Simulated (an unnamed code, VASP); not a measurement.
**Cross-check of PtSeS between VASP and the unnamed code**

Wanted: the spread between two codes on one cell, functional and k mesh. The structure shown is the start of the unnamed-code relaxation below; VASP solves that cell, so the two are compared at the walk's first step.

Main program and level: unnamed code; plane waves, with VASP 6.6.1 beside it; PBE.

**1. Starting point**

The cell holds 3 atoms: 1 Pt, 1 Se and 1 S. Cell: a = 3.590 Å, b = 3.590 Å, c = 28.680 Å, α = 90.0°, β = 90.0°, γ = 120.0°. As first built, before any earlier steps moved the atoms or strained the cell (in the runner's words): the Se of the upper face replaced by S in a single layer of PtSe2. Vacuum lies along c. The height across the vacuum is the one that the program set for its solve, not the one typed.

**2. The unnamed code: relaxation, PBE**

The unnamed code runs on its default PAW (the set named soft_2) files.

The two programs are compared at the cell with which this relaxation starts, whose forces are those of its first step.

File input.yaml:

```yaml
crystal:
  lattice:
    - [3.59029255, 0.0, 0.0]
    - [-1.79514628, 3.10928455, 0.0]
    - [0.0, 0.0, 18.531]
  atoms:
    - { symbol: Pt, position: [0.33333333, 0.66666667, 0.5] }
    - { symbol: Se, position: [0.66666667, 0.33333333, 0.43416097] }
    - { symbol: S, position: [0.0, 0.0, 0.56583903] }
  periodic: [true, true, false]
kpoints:
  mp_grid: { grid: [9, 9, 1] }
scf:
  occupations: { method: fermi_dirac, width: 0.05 }
hamiltonian:
  xc: pbe
  pseudopotentials: { kind: paw }
output:
  forces: true
  stress: true
relax:
  f_tol: 0.02
  max_steps: 50
  cell: {}
```

The run is started by

```sh
dft run input.yaml --threads 4 --pin off --max-ram 8192MiB --backend cpu --events-out ev --progress --plain --runs-dir out
```

Numbers of over 12 decimals in the logs are rounded to 6 here.

What it wrote:

```text
Warning: crystal.periodic: the lattice vector that does not repeat stood 0.000° off the slab's normal, 18.531 Å along it as the deck builds it. The run solves the slab on a vector along the normal, 28.680 Å long, with every atom where it was (on the deck's vector they left 16.09 Å outside them, and the widest stretch free of ions among them is 1.22 Å). A fractional position that the run reports is one of the run's ce [...]
crystal.periodic: the lattice vector that does not repeat stood 0.000° off the slab's normal, 18.531 Å along it as the deck builds it. The run solves the slab on a vector along the normal, 28.680 Å long, with every atom where it was (on the deck's vector they left 16.09 Å outside them, and the widest stretch free of ions among them is 1.22 Å). A fractional position that the run reports is one of the run's cell, which [...]
Engine: dft, x86_64-unknown-linux-gnu
Pseudopotentials: kind: paw
Pseudopotential: Pt, paw, valence charge 18, recommended cutoff 420 eV (normal), Pt.paw
Pseudopotential: Se, paw, valence charge 16, recommended cutoff 420 eV (normal), Se.paw
Pseudopotential: S, paw, valence charge 6, recommended cutoff 420 eV (normal), S.paw
Functional definition: PBE
  parameter kappa = 0.804
  parameter beta = 0.066725
  exchange = pbe_x(kappa = kappa, mu = beta*pi^2/3)
  correlation = pbe_c(beta = beta)
Crystal: 3 atoms, lattice volume = 320.165 Å³
Basis set: ecut = 420 eV, 6173 PW (Γ), exchange–correlation on 48×48×384 points (8 copies of the dense FFT grid, shifted against one another)
Bands: 24, of which v1, the nominal top of the filled ones, is band 20 counted from 1 (19 counted from 0)
Symmetry: 6 space group operations
Space group: P3m1 (ITA 156), of the structure as read, at distance tolerance 6.8e-5 Å
k-points: 12 of 81 (time reversal used)
Non-local potential: Pt, projectors of the file, l = 0: 3, l = 1: 2, l = 2: 2, l = 3: 1
Non-local potential: Se, projectors of the file, l = 0: 2, l = 1: 2, l = 2: 3, l = 3: 1
Non-local potential: S, projectors of the file, l = 0: 2, l = 1: 2, l = 2: 2
PAW form: soft (Blöchl's): semilocal exchange-correlation on the pseudo side does not see the compensation charge
PAW one-centre angular grid: Pt, 590 points (default); XC on 64 Gauss nodes
PAW one-centre angular grid: Se, 590 points (default); XC on 64 Gauss nodes
PAW one-centre angular grid: S, 110 points (default); XC on 64 Gauss nodes
Initial density: superposition of atomic densities (neutral atoms: chi_scale 0, normalization atom), corrected by the library's trained network
Initial wavefunctions: pseudopotential atomic-orbital guess
Functional: x = pbe(κ = 0.804, μ = 0.219515), c = pbe(β = 0.066725)
SCF iter   1: F=—  HF=-18895.070179 eV  |F-HF|=—  |Δ(HF+E_count)|=         —  Δρ=1.32e-3  dr2=4.16e-3  ethr=1.77e-3  ⟨swp⟩=13.2  Hψ=2229  notcnv=0
[...]
SCF iter   9: F=—  HF=-18895.252317 eV  |F-HF|=—  |Δ(HF+E_count)|=   8.63e-7  Δρ=1.64e-5  dr2=4.16e-6  ethr=2.70e-8  ⟨swp⟩=1.8  Hψ=368  notcnv=0
SCF iter  10: F=—  HF=-18895.252317 eV  |F-HF|=—  |Δ(HF+E_count)|=   4.30e-7  Δρ=6.12e-6  dr2=6.24e-7  ethr=1.04e-8  ⟨swp⟩=2.2  Hψ=415  notcnv=0
SCF iter  11: F=-18895.252317 eV  HF=-18895.252317 eV  |F-HF|=5.95e-9  |Δ(HF+E_count)|=   5.70e-8  Δρ=8.77e-7  dr2=7.70e-9  ethr=7.50e-10  ⟨swp⟩=6.2  Hψ=1253  notcnv=0
SCF 3 converged in 11 iterations: F = -18895.252317 eV  dr2 = 7.70e-9
relax step   3: F+E_penalty+E_count = -18895.25231694 eV  Δ(F+E_penalty+E_count) = -2.045e-2 eV  max|allowed force component| = 1.261e-1 eV/Å  Δτ_max = 0.0507 Å  P = -0.177 N/m  Ω = 333.403 Å³  energy of the carried Pulay correction = -4.897e-4 eV  fix = [c, alpha, beta]  reactions: c -0.000 N/m  (11 SCF iters, dr2 threshold 3.00e-7 eV, accepted)
[...]
relax step   4: F+E_penalty+E_count = -18895.25290334 eV  Δ(F+E_penalty+E_count) = -5.864e-4 eV  max|allowed force component| = 2.303e-2 eV/Å  Δτ_max = 0.0039 Å  P = +0.012 N/m  Ω = 332.802 Å³  energy of the carried Pulay correction = -4.679e-4 eV  fix = [c, alpha, beta]  reactions: c +0.000 N/m  (7 SCF iters, dr2 threshold 3.00e-7 eV, accepted)
[...]
relax step   5: F+E_penalty+E_count = -18895.25292288 eV  Δ(F+E_penalty+E_count) = -1.955e-5 eV  max|allowed force component| = 3.209e-3 eV/Å  Δτ_max = 0.0009 Å  P = +0.013 N/m  Ω = 332.745 Å³  energy of the carried Pulay correction = -4.658e-4 eV  fix = [c, alpha, beta]  reactions: c +0.000 N/m  (6 SCF iters, dr2 threshold 3.32e-8 eV, accepted)
[...]
relax step   6: F+E_penalty+E_count = -18895.25334571 eV  Δ(F+E_penalty+E_count) = -4.228e-4 eV  max|allowed force component| = 3.236e-3 eV/Å  Δτ_max = 0.0000 Å  P = +0.010 N/m  Ω = 332.745 Å³  fix = [c, alpha, beta]  reactions: c +0.000 N/m  stress off target by 1.04e-2 N/m on what of the cell is left free  SCF on the basis re-selected at this cell (its energy is not comparable with the rows above)  (9 SCF iters)
basis re-selected at this cell: Δ(F+E_penalty+E_count) = -4.228e-4 eV, ΔP = -0.002 N/m vs the last step (what re-selecting the basis moved, of the pressure what is left beyond the Pulay correction that the steps carried, after the strain that the cell walked since its last selection, with what the two solves' SCF thresholds leave and, on support functions, any second-order correction that the steps lacked; it is no measure of the basis error at this ecutwfc). The dense FFT grid was sized anew with the basis: this SCF ran on 25×25×192 points, the steps before it on 24×24×192, so part of this shift can come from that change (see relax.cell in the input reference). [rest of the remark cut]
SCF converged after 9 iterations
Free energy (F): -18895.253346 eV
Harris-Foulkes:  -18895.253346 eV  (|F-HF|=2.00e-8)
Internal energy: -18895.253346 eV  (E = F + TS)
E sigma→0 (E₀):  -18895.253346 eV
Entropy (-TS):   -0.000000 eV (-0.000 meV/atom)
Fermi energy:    -5.212432 eV
--- Per-component energies (eV) ---
  E_band       = -1329.452565
  E_kinetic    = 860.349612
  E_local      = -79441.903445  (includes V_loc(G=0)·N_el)
  E_nonlocal   = -367.939659
  E_hartree    = 39091.231612
  E_xc         = -462.260451
  E_vxc        = -487.311842  (∫ρ·V_xc dr)
  E_paw        = -11965.656665  (= ΣΔE_a)
  E_vpaw       = -75.110407  (= ΣTr[D̂ρ^β])
  E_aug_tail   = -0.000383  (compensation charges beyond the density's cutoff)
  E_ewald      = 33390.926032
  E_smearing   = -0.000000  (= −TS)
  E_closure    = 0.000000  (closes the sum)
  Σ components = -18895.253346   (vs F -18895.253346, Δ=0.00e0)
--- Forces (eV/Å), atoms counted from 1 ---
  atom   1  Pt     0.00000000    -0.00000000    -0.00323622
  atom   2  Se     0.00000000     0.00000000     0.00032457
  atom   3  S     -0.00000000    -0.00000000     0.00291110
  max |Σ_I F_I| component: 5.47e-7 eV/Å
--- 2D stress c σ (N/m, compression-positive) ---
        0.010397      -0.000000       0.000000
        0.000000       0.010397       0.000000
        0.000000       0.000000       0.000000
  P = ½ c Tr σ = 0.0104 N/m
--- Relaxed structure (5 steps of the walk, 5 accepted, 1 SCFs on fresh bases) ---
  F+E_penalty+E_count = -18895.25334571 eV   max|allowed force component| = 3.236e-3 eV/Å   (the final SCF, on the basis selected at the relaxed cell)
  cell:  # Å, volume = 332.7451 Å³
    - [3.660151, 2.9429207041216626e-9, 0]
    - [-1.830076, 3.169784, 0]
    - [0, 0, 28.680252]
  atoms:
    - { symbol: Pt, position: [0.333333, 0.666667, 0.324585] }
    - { symbol: Se, position: [0.666667, 0.333333, 0.278002] }
    - { symbol: S, position: [0, 0, 0.366598] }
```

Run time: 12 s. Hardware: 4 threads of Intel Xeon 6975P-C (Granite Rapids), shared host; peak memory 0.64 GiB.

The column dr2 measures how far the density is from self-consistency, as an energy; F and HF (Harris–Foulkes) agree once it is small.

**3. VASP: single point, PBE, start cell**

The same cell, functional, mesh and smearing now go to VASP, with its own data sets.

Lines of VASP's logs that name or quote its potential files are left out.

File INCAR:

```
SYSTEM = PtSeS
PREC = Accurate
ENCUT = 400
EDIFF = 1E-06
NELM = 120
ISMEAR = -1
SIGMA = 0.05
LREAL = .FALSE.
ALGO = Normal
GGA = PE
NBANDS = 17
LASPH = .TRUE.
LORBIT = 11
LWAVE = .FALSE.
LCHARG = .FALSE.
ISIF = 2
LDIPOL = .TRUE.
IDIPOL = 3
DIPOL = 0.5 0.5 0.323
LVHAR = .TRUE.
GGA_COMPAT = .FALSE.
EFERMI = MIDGAP
NELMDL = -8
KPAR = 2
```

File POSCAR:

```
PtSeS
1.0
    3.5902930000      0.0000000000      0.0000000000
   -1.7951460000      3.1092850000      0.0000000000
    0.0000000000      0.0000000000     28.6802520000
Pt Se S
1 1 1
Direct
    0.3333331333      0.6666664523      0.3230620149
    0.6666664274      0.3333332261      0.2805218378
    0.0000000000      0.0000000000      0.3656021921
```

File KPOINTS:

```
Automatic mesh
0
Gamma
9 9 1
0 0 0
```

Potentials, in the order of the species: Pt, Se and S (PBE family, release 64).

The run is started by

```sh
mpirun -np 2 vasp_std
```

What it wrote:

```text
[banner, memory and clock lines left out]
running    2 mpi-ranks, on    1 nodes
 distrk:  each k-point on    1 cores,    2 groups
 distr:  one band on    1 cores,    1 groups

 POSCAR found type information on POSCAR PtSeS
 POSCAR found :  3 types and       3 ions
 LDA part: xc-table for (Slater+PW92), standard interpolation
 POSCAR, INCAR and KPOINTS ok, starting setup
 FFT: planning ... GRIDC
 FFT: planning ... GRID_SOFT
 FFT: planning ... GRID
 WAVECAR not read
 entering main loop
       N       E                     dE             d eps       ncg     rms          rms(c)
DAV:   1     0.164692161743E+03    0.16469E+03   -0.62004E+03   408   0.747E+02
DAV:   2     0.269541139788E+01   -0.16200E+03   -0.15287E+03   641   0.154E+02
DAV:   3    -0.155130499544E+02   -0.18208E+02   -0.18127E+02   536   0.672E+01
DAV:   4    -0.157894207836E+02   -0.27637E+00   -0.27605E+00   551   0.100E+01
DAV:   5    -0.157953704078E+02   -0.59496E-02   -0.59488E-02   571   0.140E+00
DAV:   6    -0.157955551163E+02   -0.18471E-03   -0.18470E-03   590   0.231E-01
DAV:   7    -0.157955615772E+02   -0.64609E-05   -0.64607E-05   597   0.403E-02
DAV:   8    -0.157955618604E+02   -0.28323E-06   -0.28309E-06   558   0.766E-03    0.167E+01
DAV:   9    -0.148255354569E+02    0.97003E+00   -0.61300E+00   533   0.230E+01    0.933E+00
DAV:  10    -0.147334011884E+02    0.92134E-01   -0.19978E+00   499   0.130E+01    0.412E+00
DAV:  11    -0.146432972071E+02    0.90104E-01   -0.23900E-01   528   0.475E+00    0.822E-01
DAV:  12    -0.146420564636E+02    0.12407E-02   -0.45396E-02   520   0.166E+00    0.317E-01
DAV:  13    -0.146419873159E+02    0.69148E-04   -0.36393E-03   571   0.401E-01    0.180E-01
DAV:  14    -0.146419903368E+02   -0.30208E-05   -0.56830E-04   555   0.189E-01    0.724E-02
DAV:  15    -0.146420234730E+02   -0.33136E-04   -0.12619E-04   582   0.679E-02    0.243E-02
DAV:  16    -0.146420490521E+02   -0.25579E-04   -0.16740E-05   498   0.329E-02    0.943E-03
DAV:  17    -0.146420647685E+02   -0.15716E-04   -0.23920E-06   452   0.104E-02    0.376E-03
DAV:  18    -0.146420778122E+02   -0.13044E-04   -0.15750E-06   417   0.733E-03    0.168E-03
DAV:  19    -0.146420891047E+02   -0.11292E-04   -0.66043E-07   443   0.314E-03    0.101E-03
DAV:  20    -0.146420973197E+02   -0.82150E-05   -0.55490E-07   409   0.215E-03    0.807E-04
DAV:  21    -0.146421010385E+02   -0.37188E-05   -0.19477E-07   451   0.125E-03    0.522E-04
DAV:  22    -0.146421035096E+02   -0.24711E-05   -0.15810E-07   418   0.110E-03    0.314E-04
DAV:  23    -0.146421044199E+02   -0.91030E-06   -0.18051E-08   453   0.478E-04
   1 F= -.14642104E+02 E0= -.14642104E+02  d E =-.148522E-07
```

OUTCAR, selected parts (step 3):

```text
ion  position               nearest neighbor table
   1  0.333  0.667  0.323-   3 2.41   2 2.41   3 2.41   2 2.41   2 2.41   3 2.41
   2  0.667  0.333  0.281-   1 2.41   1 2.41   1 2.41
   3  0.000  0.000  0.366-   1 2.41   1 2.41   1 2.41

  LATTYP: Found a hexagonal cell.
 ALAT       =     3.5902930000
 C/A-ratio  =     7.9882761658

 Subroutine GETGRP returns: Found  6 space group operations
 (whereof  6 operations were pure point group operations)

The static configuration has the point symmetry C_3v.

 Found     12 irreducible k-points:

   k-points           NKPTS =     12   k-points in BZ     NKDIM =     12   number of bands    NBANDS=     17

   dimension x,y,z NGX =    24 NGY =   24 NGZ =  192
   dimension x,y,z NGXF=    48 NGYF=   48 NGZF=  384

   ENCUT  =  400.0 eV  29.40 Ry    5.42 a.u.   5.85  5.85 46.77*2*pi/ulx,y,z

   NELECT =      22.0000    total number of electrons

 k-points in reciprocal lattice and weights: Automatic mesh
   0.00000000  0.00000000  0.00000000       0.012
   0.11111111  0.00000000  0.00000000       0.074
   0.22222222  0.00000000  0.00000000       0.074
   0.33333333  0.00000000  0.00000000       0.074
   0.44444444  0.00000000  0.00000000       0.074
   0.11111111  0.11111111  0.00000000       0.074
   0.22222222  0.11111111  0.00000000       0.148
   0.33333333  0.11111111  0.00000000       0.148
   0.44444444  0.11111111  0.00000000       0.074
   0.22222222  0.22222222  0.00000000       0.074
   0.33333333  0.22222222  0.00000000       0.148
   0.33333333  0.33333333  0.00000000       0.025

 dipolmoment           0.000000      0.000000      0.041328 electrons x Angstroem

 average (electrostatic) potential at core
       1 -78.2276       2 -62.0778       3 -95.0457

 E-fermi :  -3.0521

 k-point     1 :       0.0000    0.0000    0.0000
  band No.  band energies     occupation
    ...
      7      -7.0480      2.00000
      8      -4.8716      2.00000
      9      -4.5664      2.00000
     10      -4.0677      2.00000
     11      -4.0677      2.00000
     12      -0.4727      0.00000
     13      -0.4727      0.00000
     14       1.0137      0.00000
     15       1.6614      0.00000
     16       1.9144      0.00000
    ...

 k-point     2 :       0.1111    0.0000    0.0000
  band No.  band energies     occupation
    ...
      7      -7.1596      2.00000
      8      -5.4145      2.00000
      9      -4.3191      2.00000
     10      -4.0416      2.00000
     11      -3.9714      2.00000
     12      -1.3110      0.00000
     13      -0.6995      0.00000
     14       1.3110      0.00000
     15       2.0290      0.00000
     16       2.1753      0.00000
    ...

 k-point     3 :       0.2222    0.0000    0.0000
  band No.  band energies     occupation
    ...
      7      -7.3206      2.00000
      8      -6.0407      2.00000
      9      -4.2305      2.00000
     10      -4.2201      2.00000
     11      -4.0082      2.00000
     12      -2.2123      0.00000
     13      -0.9614      0.00000
     14       1.9079      0.00000
     15       2.3915      0.00000
     16       2.7413      0.00000
    ...

  Total        4.1871194      4.1871195      2.9790328      0.0000007      0.0000000      0.0000000
  in kB       20.9533051     20.9533059     14.9077630      0.0000034      0.0000000      0.0000000
  external PRESSURE =      18.9381247 kB  Pullay stress =       0.0000000 kB

  energy-cutoff  :      400.00
  volume of cell :      320.16
      direct lattice vectors                 reciprocal lattice vectors
     3.590293000  0.000000000  0.000000000     0.278528800  0.160808630  0.000000000
    -1.795146000  3.109285000  0.000000000     0.000000000  0.321617349  0.000000000
     0.000000000  0.000000000 28.680252000     0.000000000  0.000000000  0.034867197

 POSITION                                       TOTAL-FORCE (eV/Angst)
 -----------------------------------------------------------------------------------
     -0.00000      2.07286      9.26550        -0.000000     -0.000000      1.479961
      1.79515      1.03643      8.04544         0.000000      0.000000     -1.971538
      0.00000      0.00000     10.48556         0.000000      0.000000      0.491577
 -----------------------------------------------------------------------------------
    total drift:                                0.000285      0.000267     -0.000465

  FREE ENERGIE OF THE ION-ELECTRON SYSTEM (eV)
  ---------------------------------------------------
  free  energy   TOTEN  =       -14.6421044199 eV

  energy  without entropy=      -14.6421044051  energy(sigma->0) =      -14.64210441

 vacuum level on the upper side and lower side of the slab         2.448         1.779

 total charge
# of ion       s       p       d       tot
------------------------------------------
    1        0.721   0.825   8.041   9.587
    2        1.473   2.321   0.083   3.878
    3        1.359   2.286   0.000   3.645
--------------------------------------------------
tot          3.553   5.432   8.124  17.109

[... 3 further parts left out ...]
```

The gap is read on the k-mesh alone, so it is an upper bound where the band edges lie off the mesh.

**4. Side by side**

Known differences besides the potentials themselves: the unnamed code cuts the interaction across the vacuum, VASP repeats the sheet with a dipole correction (LDIPOL); the data sets hold 40 valence electrons in the unnamed code (on its default PAW (the set named soft_2) files) and 22 in VASP; the cutoff is 420 eV in the unnamed code and 400 eV in VASP. Total energies have different zeros and are not compared.

Forces (eV/Å; atoms numbered as in POSCAR):

| atom | unnamed code x, y, z | VASP x, y, z |
| --- | --- | --- |
| Pt1 | 0.000, 0.000, 1.440 | 0.000, 0.000, 1.480 |
| Se2 | 0.000, 0.000, -1.967 | 0.000, 0.000, -1.972 |
| S3 | 0.000, 0.000, 0.527 | 0.000, 0.000, 0.492 |

The forces differ by 18 meV/Å r.m.s., which is 2.1 % of the r.m.s. force of 0.838 eV/Å (both taken over all components). Where the cell holds vacuum, a pressure given here is an average over it and none of the material.

**5. Summary of results**

```
r.m.s. force difference (single point, PBE, start cell) : 2.1 % of the r.m.s. force
```

In words: The r.m.s. force difference is 2.1 % of the r.m.s. force (single point, PBE, start cell), within the 3 % picked in this series as the mark of a large difference. The data sets hold unlike numbers of valence electrons (40 in the unnamed code and 22 in VASP), so part of the differences may come from the potentials. Such differences can come from data sets, numerical settings and the points named under the comparisons, not from the functional's error against experiment.

[Lines on the potential files, build, host, timing and source positions are cut from VASP's logs without a mark.]

[Logs are printed without paths, hosts, clocks, repeated set-up lines and the standing remarks that a program may print on its own settings, such as how far it seeks lower states.]

[Hosts, paths, dates, database ids (printed as entryN), source tags and the programs' standing remarks are cut or masked in the printed files.]

[VASP runs that did not converge can be left out without a line of their own.]
